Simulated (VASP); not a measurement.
Write the native input for VASP 6.6.1 that does the following.

- Task: md scan
- Functional: PBEsol
- Potentials or basis: VASP PAW PBE potentials, release 64 (Na_pv, H)
- Cutoff: 340 eV
- k mesh: 5 × 5 × 5
- Occupations: gaussian, width 0.03 eV
- Spin: no spin polarisation
- Mode name: optical mode at Gamma along [111]
- Step ang: 0.02
- Start ang: -0.08
- Mode mass amu: 0.96566
- Ladder: scan
- Ladder role: base
- Further INCAR settings: ALGO = Normal; EDIFF = 1e-07; ISYM = 0; IBRION = 0; POTIM = 1; NSW = 9

The structure of NaH lies in POSCAR:

```
NaH
1.0
    2.9551240000      0.0000000000      0.0000000000
    0.0000000000      2.9551240000      0.0000000000
    0.0000000000      0.0000000000      2.9551240000
Na H
1 1
Direct
   -0.0006565130     -0.0006565130     -0.0006565130
    0.5149732953      0.5149732953      0.5149732953

    0.0004850193   0.0004850193   0.0004850193
   -0.0110619861  -0.0110619861  -0.0110619861
```

The cell comes from a database or a generator and needn't be the stable form of this composition.

These files were run (other wordings do the same):

INCAR

```
SYSTEM = NaH
GGA = PS ; PREC = Accurate
ENCUT = 340 ; EDIFF = 1E-7
ALGO = Normal ; LREAL = .FALSE.
LASPH = .TRUE. ; ISMEAR = 0
SIGMA = 0.03 ; ISYM = 0
LWAVE = .FALSE. ; LCHARG = .FALSE.
IBRION = 0 ; SMASS = -2
POTIM = 1 ; NSW = 9
NELMIN = 4 ; KPAR = 2
```

KPOINTS

```
Automatic mesh
0
Gamma
  5 5 5
  0 0 0
```

Potentials or basis: VASP PAW PBE potentials, release 64 (Na_pv, H).

The run is started by

```sh
$ cat potpaw_PBE.64/Na_pv/POTCAR potpaw_PBE.64/H/POTCAR > POTCAR
$ mpirun -np 2 vasp_std > vasp.out
```

It took 19 s on 2 MPI ranks on AMD EPYC 7R43 64-Core Processor (Zen 3), with other jobs on the host, peak memory 0.1 GiB a rank.
